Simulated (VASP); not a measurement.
# KVF3 (Pm-3m) in VASP: single point with r2SCAN

Aim: the single point of KVF3 with r2SCAN.

All numbers are computed with VASP 6.6.1; they aren't measurements. Logs are shortened: lines on timing, memory, paths and dates and some standing lists are left out, and cuts for length are marked.

## Step 1: The cell of the first run

It takes space group Pm-3m (No. 221, cubic). The conventional cell has a = 4.127 Å, b = 4.127 Å, c = 4.127 Å, α = 90.00°, β = 90.00°, γ = 90.00°. Within 3.8 Å of K (site symmetry m-3m) lie 12 F at 2.92 Å and 8 V at 3.57 Å. V (site symmetry m-3m) has 6 F at 2.06 Å within 2.7 Å. F (site symmetry 4/mmm) has 2 V at 2.06 Å within 2.7 Å.

## Step 2: Single point, r2SCAN, collinear spin, ferromagnetic start

Contents of POSCAR:

```
KVF3
1.0
    4.1271141300      0.0000000000      0.0000000000
    0.0000000000      4.1271141300      0.0000000000
    0.0000000000      0.0000000000      4.1271141300
K V F
1 1 3
Direct
    0.0000000000      0.0000000000      0.0000000000
    0.5000000000      0.5000000000      0.5000000000
    0.5000000000      0.5000000000      0.0000000000
    0.0000000000      0.5000000000      0.5000000000
    0.5000000000      0.0000000000      0.5000000000
```

Contents of INCAR.step1:

```
  PREC = Accurate
  ENCUT = 520
  ISMEAR = 0
  SIGMA = 0.02
  LREAL = F
  LASPH = T
  NELM = 150
  ISPIN = 2
  MAGMOM = 0 2.48 0 0 0
  LMAXMIX = 4
  NBANDS = 34
  GGA = PE
  ALGO = Normal
  EDIFF = 1E-4
  LWAVE = T
  LCHARG = F
```

Contents of INCAR.step2:

```
  PREC = Accurate
  ENCUT = 520
  EDIFF = 1E-6
  ISMEAR = 0
  SIGMA = 0.02
  LREAL = F
  LASPH = T
  NELM = 150
  ALGO = Normal
  ISIF = 2
  LWAVE = F
  LCHARG = T
  ISPIN = 2
  MAGMOM = 0 2.48 0 0 0
  LORBIT = 11
  LMAXMIX = 4
  METAGGA = R2SCAN
  LMIXTAU = T
  LELF = T
  LVHAR = T
  NBANDS = 34
  ISTART = 1
```

Contents of KPOINTS:

```
Automatic mesh
0
Gamma
  8 8 8
```

Potentials or basis: VASP PAW PBE potentials, release 64 (K_sv, V_sv, F).

Run with:

```
$ cat potpaw_PBE.64/K_sv/POTCAR potpaw_PBE.64/V_sv/POTCAR potpaw_PBE.64/F/POTCAR > POTCAR
$ cp INCAR.step1 INCAR
$ mpirun -np 1 vasp_std > vasp.out
$ cp INCAR.step2 INCAR
$ mpirun -np 1 vasp_std > vasp.out
```

OUTCAR:

```text
PREC = Accurate
   ENCUT = 520
   EDIFF = 1E-6
   ISMEAR = 0
   LREAL = F
   LASPH = T
   NELM = 150
   ISIF = 2
   ISPIN = 2
   LORBIT = 11
   METAGGA = R2SCAN
   ISTART = 1

 ion  position               nearest neighbor table
   1  0.000  0.000  0.000-
   2  0.500  0.500  0.500-   3 2.06   4 2.06   5 2.06   3 2.06   5 2.06   4 2.06
   3  0.500  0.500  0.000-   2 2.06   2 2.06
   4  0.000  0.500  0.500-   2 2.06   2 2.06
   5  0.500  0.000  0.500-   2 2.06   2 2.06

  LATTYP: Found a simple cubic cell.
 ALAT       =     4.1271141300

  Lattice vectors:

 A1 = (   4.1271141300,   0.0000000000,   0.0000000000)
 A2 = (   0.0000000000,   4.1271141300,   0.0000000000)
 A3 = (   0.0000000000,   0.0000000000,   4.1271141300)

Analysis of symmetry for initial positions (statically):
=====================================================================
 Subroutine PRICEL returns:
 Original cell was already a primitive cell.

 Routine SETGRP: Setting up the symmetry group for a
 simple cubic supercell.

 Subroutine GETGRP returns: Found 48 space group operations
 (whereof 48 operations were pure point group operations)
 out of a pool of 48 trial point group operations.

The static configuration has the point symmetry O_h .

Analysis of symmetry for dynamics (positions and initial velocities):
=====================================================================
 Subroutine PRICEL returns:
 Original cell was already a primitive cell.

 Routine SETGRP: Setting up the symmetry group for a
 simple cubic supercell.

 Subroutine GETGRP returns: Found 48 space group operations
 (whereof 48 operations were pure point group operations)
 out of a pool of 48 trial point group operations.

The dynamic configuration has the point symmetry O_h .

Analysis of structural, dynamic, and magnetic symmetry:
=====================================================================
 Subroutine PRICEL returns:
 Original cell was already a primitive cell.

 Routine SETGRP: Setting up the symmetry group for a
 simple cubic supercell.

 Subroutine GETGRP returns: Found 48 space group operations
 (whereof 48 operations were pure point group operations)
 out of a pool of 48 trial point group operations.

The overall configuration has the point symmetry O_h .

 Subroutine INISYM returns: Found 48 space group operations
 (whereof 48 operations are pure point group operations),
 and found     1 'primitive' translations

----------------------------------------------------------------------------------------

                                     Primitive cell

  volume of cell :      70.2974

  direct lattice vectors                    reciprocal lattice vectors
     4.127114130  0.000000000  0.000000000     0.242300060  0.000000000  0.000000000
     0.000000000  4.127114130  0.000000000     0.000000000  0.242300060  0.000000000
     0.000000000  0.000000000  4.127114130     0.000000000  0.000000000  0.242300060

  length of vectors
     4.127114130  4.127114130  4.127114130     0.242300060  0.242300060  0.242300060

  position of ions in fractional coordinates (direct lattice)
     0.000000000  0.000000000  0.000000000
     0.500000000  0.500000000  0.500000000
     0.500000000  0.500000000  0.000000000
     0.000000000  0.500000000  0.500000000
     0.500000000  0.000000000  0.500000000

  ion indices of the primitive-cell ions
   primitive index   ion index
                 1           1
                 2           2
                 3           3
                 4           4
                 5           5

----------------------------------------------------------------------------------------

 KPOINTS: Automatic mesh

Automatic generation of k-mesh.
 Grid dimensions read from file:
 generate k-points for:    8    8    8

 Generating k-lattice:

  Cartesian coordinates                     Fractional coordinates (reciprocal lattice)
     0.030287507  0.000000000  0.000000000     0.125000000  0.000000000  0.000000000
     0.000000000  0.030287507  0.000000000     0.000000000  0.125000000  0.000000000
     0.000000000  0.000000000  0.030287507     0.000000000  0.000000000  0.125000000

  Length of vectors
     0.030287507  0.030287507  0.030287507

  Shift w.r.t. Gamma in fractional coordinates (k-lattice)
     0.000000000  0.000000000  0.000000000

 Subroutine IBZKPT returns following result:
 ===========================================

 Found     35 irreducible k-points:

 Following reciprocal coordinates:
            Coordinates               Weight
  0.000000  0.000000  0.000000      1.000000
  0.125000  0.000000  0.000000      6.000000
  0.250000  0.000000  0.000000      6.000000
  0.375000  0.000000  0.000000      6.000000
  0.500000  0.000000  0.000000      3.000000
  0.125000  0.125000  0.000000     12.000000
[... 16 lines left out ...]
  0.375000  0.375000  0.125000     24.000000
  0.500000  0.375000  0.125000     24.000000
 [... further k-points ...]
   k-points           NKPTS =     35   k-points in BZ     NKDIM =     35   number of bands    NBANDS=     34
   number of dos      NEDOS =    301   number of ions     NIONS =      5
   total plane-waves  NPLWV =  32768
   dimension x,y,z NGX =    32 NGY =   32 NGZ =   32
   dimension x,y,z NGXF=    64 NGYF=   64 NGZF=   64
   ions per type =               1   1   3
   NGX,Y,Z   is equivalent  to a cutoff of  12.89, 12.89, 12.89 a.u.
   NGXF,Y,Z  is equivalent  to a cutoff of  25.78, 25.78, 25.78 a.u.
 SYSTEM =  unknown system
   PREC   = accura    normal or accurate (medium, high low for compatibility)
   ISTART =      1    job   : 0-new  1-cont  2-samecut
   ICHARG =      0    charge: 1-file 2-atom 10-const
   ISPIN  =      2    spin polarized calculation?
   LNONCOLLINEAR =      F non collinear calculations
   LSORBIT =      F    spin-orbit coupling
   LASPH  =      T    aspherical Exc in radial PAW
   ENCUT  =  520.0 eV  38.22 Ry    6.18 a.u.   7.67  7.67  7.67*2*pi/ulx,y,z
   NELM   =    150;   NELMIN=  2; NELMDL=  0     # of ELM steps
   EDIFF  = 0.1E-05   stopping-criterion for ELM
   LREAL  =      F    real-space projection
   EDIFFG = 0.1E-04   stopping-criterion for IOM
   NSW    =      0    number of steps for IOM
   IBRION =     -1    ionic relax: 0-MD 1-quasi-New 2-CG
   NFREE  =      0    steps in history (QN), initial steepest desc. (CG)
   ISIF   =      2    stress and relaxation
   ISYM   =      2    0-nonsym 1-usesym 2-fastsym
   POTIM  = 0.5000    time-step for ionic-motion
   TEBEG  =    0.0;   TEEND  =   0.0 temperature during run
   PSTRESS=    0.0 pullay stress
   NELECT =      43.0000    total number of electrons
   NUPDOWN=      -1.0000    fix difference up-down
   EMIN   =  10.00;   EMAX   =-10.00  energy-range for DOS
   EFERMI =   0.00;   METHOD = LEGACY
   ISMEAR =     0;   SIGMA  =   0.02  broadening in eV -4-tet -1-fermi 0-gaus
   EFERMI_NEDOS =   21; number of points for ismear=-14 and -15
   IALGO  =     38    algorithm
   IMIX   =      4    mixing-type and parameters
     AMIX     =   0.40;   BMIX     =  1.00
     AMIX_MAG =   1.60;   BMIX_MAG =  1.00
  volume/ion in A,a.u.               =      14.06        94.88
  Fermi-wavevector in a.u.,A,eV,Ry     =   1.389690  2.626133 26.276081  1.931237
  Thomas-Fermi vector in A             =   2.513696
   LORBIT       =     11    0 simple, 1 ext, 2 COOP (PROOUT), +10 PAW based schemes
   METAGGA = R2SCAN    functional components
   LHFCALC =     F    Hartree Fock is set to
   AEXX    =    0.0000 exact exchange contribution
   IVDW    =     0    specifies the selected vdW correction
   LEPSILON=     F    determine dielectric tensor
   LRPA    =     F    only Hartree local field effects (RPA)
 spin polarized calculation
 Gauss-broadening in eV      SIGMA  =   0.02
  energy-cutoff  :      520.00
  volume of cell :       70.30
 maximum number of plane-waves:      1924
 NGX is ok and might be reduce to    32
   NGX = 15   NGY = 15   NGZ = 15

 number of electron      43.0000021 magnetization       2.9999996

 Free energy of the ion-electron system (eV)
  ---------------------------------------------------
  ext. energy  EPLUGINS =         0.00000000
  ---------------------------------------------------
  free energy    TOTEN  =       -44.84812683 eV

  energy without entropy =      -44.84812683  energy(sigma->0) =      -44.84812683

 E-fermi :   4.4964     XC(G=0): -10.2643

 val. band max:        4.2735483996   @ k =   0.5000   0.5000   0.5000
 cond. band min:       5.8495984660   @ k =   0.0000   0.0000   0.0000
 fundamental gap:      1.5760500665
 Fermi energy:         4.4964257937

 spin component 1

 k-point     1 :       0.0000    0.0000    0.0000
  band No.  band energies     occupation
      1     -62.9930      1.00000
      2     -35.9131      1.00000
      3     -35.9129      1.00000
      4     -35.9127      1.00000
      5     -28.6159      1.00000
      6     -22.8949      1.00000
[... 853 lines left out ...]
     32      12.9226      0.00000
     33      13.6824      0.00000

 [... further k-points ...]

 spin component 2

 k-point     1 :       0.0000    0.0000    0.0000
  band No.  band energies     occupation
      1     -59.8486      1.00000
      2     -32.7082      1.00000
      3     -32.7081      1.00000
      4     -32.7081      1.00000
      5     -28.6144      1.00000
      6     -22.8180      1.00000
[... 853 lines left out ...]
     32      13.0230      0.00000
     33      14.0301      0.00000

 [... further k-points ...]

 [bands above 33 left out]

------------------------ aborting loop because EDIFF is reached ----------------------------------------

  FORCE on cell =-STRESS in cart. coord.  units (eV):
  Direction    XX          YY          ZZ          XY          YZ          ZX
  --------------------------------------------------------------------------------------
  -------------------------------------------------------------------------------------
  Total        0.1030262      0.1030262      0.1030262     -0.0000000     -0.0000000      0.0000000
  in kB        2.3481112      2.3481112      2.3481112     -0.0000000     -0.0000000      0.0000000
  external PRESSURE =       2.3481112 kB  Pullay stress =       0.0000000 kB

 VOLUME and BASIS-vectors are now :
 -----------------------------------------------------------------------------
  energy-cutoff  :      520.00
  volume of cell :       70.30
      direct lattice vectors                 reciprocal lattice vectors
     4.127114130  0.000000000  0.000000000     0.242300060  0.000000000  0.000000000
     0.000000000  4.127114130  0.000000000     0.000000000  0.242300060  0.000000000
     0.000000000  0.000000000  4.127114130     0.000000000  0.000000000  0.242300060

 POSITION                                       TOTAL-FORCE (eV/Angst)
 -----------------------------------------------------------------------------------
      0.00000      0.00000      0.00000         0.000000      0.000000      0.000000
      2.06356      2.06356      2.06356         0.000000      0.000000      0.000000
      2.06356      2.06356      0.00000         0.000000      0.000000      0.000000
      0.00000      2.06356      2.06356         0.000000      0.000000      0.000000
      2.06356      0.00000      2.06356         0.000000      0.000000      0.000000
 -----------------------------------------------------------------------------------
    total drift:                                0.000000     -0.000000     -0.000000

  FREE ENERGIE OF THE ION-ELECTRON SYSTEM (eV)
  ---------------------------------------------------
  free  energy   TOTEN  =       -44.8481268308 eV

  energy  without entropy=      -44.8481268308  energy(sigma->0) =      -44.84812683

 total charge

# of ion       s       p       d       tot
------------------------------------------
    1        1.955   5.678   0.020   7.652
    2        2.124   6.116   3.135  11.375
    3        1.734   4.411   0.000   6.145
    4        1.734   4.411   0.000   6.145
    5        1.734   4.411   0.000   6.145
--------------------------------------------------
tot          9.279  25.026   3.156  37.461

 magnetization (x)

# of ion       s       p       d       tot
------------------------------------------
    1       -0.000  -0.000   0.002   0.002
    2        0.013   0.012   2.670   2.695
    3        0.000   0.025   0.000   0.025
    4        0.000   0.025   0.000   0.025
    5        0.000   0.025   0.000   0.025
--------------------------------------------------
tot          0.014   0.086   2.672   2.772
```

Wall time 5.3 min (1 thread of Intel Xeon 8481C, shared host); peak memory 0.3 GiB.

Results:

```
Free energy                                           : -44.8481 eV
Pressure                                              : 0.2 GPa
Band gap on the k mesh                                : 1.58 eV (least direct gap 2.38 eV)
Net moment                                            : 3.00 μB per cell
Site moments                                          : K +0.00; V +2.69; F +0.03 μB
Valence electrons inside the program's atomic spheres : K 7.65; V 11.38; F 6.14
```

Levels at points of the mesh, in eV from the valence-band top:
Spin up:
| k point | band 19 | band 20 | band 21 | band 22 | band 23 | band 24 | band 25 | band 26 | band 27 | band 28 |
| --- | --- | --- | --- | --- | --- | --- | --- | --- | --- | --- |
| (0.00, 0.00, 0.00) | -6.55 | -6.55 | -1.15 | -1.15 | -1.14 | 1.58 | 2.02 | 2.02 | 4.65 | 4.65 |
| (0.50, 0.00, 0.00) | -6.70 | -6.70 | -1.09 | -0.47 | -0.47 | 2.07 | 2.75 | 4.21 | 5.37 | 5.48 |
| (0.50, 0.50, 0.00) | -7.04 | -6.27 | -0.46 | -0.46 | -0.01 | 2.36 | 4.13 | 5.53 | 5.96 | 6.77 |
| (0.50, 0.50, 0.50) | -6.26 | -6.26 | 0.00 | 0.00 | 0.00 | 4.13 | 4.13 | 5.01 | 5.01 | 5.01 |
Spin down:
```tsv
k point	band 17	band 18	band 19	band 20	band 21	band 22	band 23	band 24
(0.00, 0.00, 0.00)	-6.69	-6.49	-6.49	-6.49	2.01	2.87	2.87	2.87
(0.50, 0.00, 0.00)	-6.99	-6.87	-6.63	-6.63	3.06	3.34	3.67	3.67
(0.50, 0.50, 0.00)	-7.11	-6.91	-6.91	-6.15	3.60	3.61	3.61	4.11
(0.50, 0.50, 0.50)	-7.79	-6.14	-6.14	-6.14	4.23	4.23	4.23	5.29
```

Caveat: the PAW data sets were made with another functional, which shifts forces and pressure a little. r2SCAN opens gaps a little over a GGA but as a rule still falls short of measured ones.
